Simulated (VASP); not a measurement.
Input of a VASP 6.6.1 run:

INCAR

```
PREC = Accurate
ENCUT = 600
EDIFF = 1E-6
ISMEAR = -1
SIGMA = 0.05
LREAL = F
LASPH = T
NELM = 150
ALGO = Normal
ISIF = 3
LWAVE = F
LCHARG = F
ISPIN = 2
MAGMOM = 3 0 0 0
LORBIT = 11
LMAXMIX = 4
LDAU = T
LDAUTYPE = 2
LDAUL = 2 -1
LDAUU = 4 0
LDAUJ = 0 0
LDAUPRINT = 1
GGA = PE
IBRION = 2
NSW = 40
EDIFFG = -0.01
```

File KPOINTS:

```
Automatic mesh
0
Gamma
  7 5 4
```

File POSCAR:

```
Mg3Fe
1.0
    2.9333910000      0.0000000000      0.0000000000
    0.0000000000      4.6695680000      0.0000000000
    0.0000000000      0.0000000000      5.1488220000
Fe Mg
1 3
Direct
    0.0000000000      0.0000000000      0.1588130000
    0.0000000000      0.5000000000      0.8578410000
    0.5000000000      0.5000000000      0.3201740000
    0.5000000000      0.0000000000      0.6631730000
```

Potentials or basis: VASP PAW PBE potentials, release 64 (Fe, Mg).

Run with:

```bash
$ cat potpaw_PBE.64/Fe/POTCAR potpaw_PBE.64/Mg/POTCAR > POTCAR
$ mpirun -np 1 vasp_std > vasp.out
```

Problem. Predict the space group after relaxing (to 0.05 Å).

Solution. Pmm2 (No. 25).

Problem. What does it give for the net moment?

Solution. 3.39 μB per cell.

Problem. Estimate the site moments.

Solution. Fe +3.44; Mg -0.00, -0.02, -0.01 μB.

Problem. Predict the relaxed cell.

Solution. a = 3.055 Å, b = 4.998 Å, c = 5.364 Å, α = 90.00°, β = 90.00°, γ = 90.00°.

Forces on the atoms (eV/Å):
```
Fe   0.000  0.000  0.004
Mg   0.000  0.000 -0.007
Mg   0.000  0.000 -0.005
Mg   0.000  0.000  0.008
```

Caveat: the U is typed as a test and isn't derived for this compound. The state reached can hang on the start; a lower one may exist.

Run time: the PBE+U cell relaxation behind this (4 atoms in its input) took 20 min of wall time on one MPI rank of Intel Xeon Platinum 8375C (Ice Lake). The host was shared, so the time is rough.
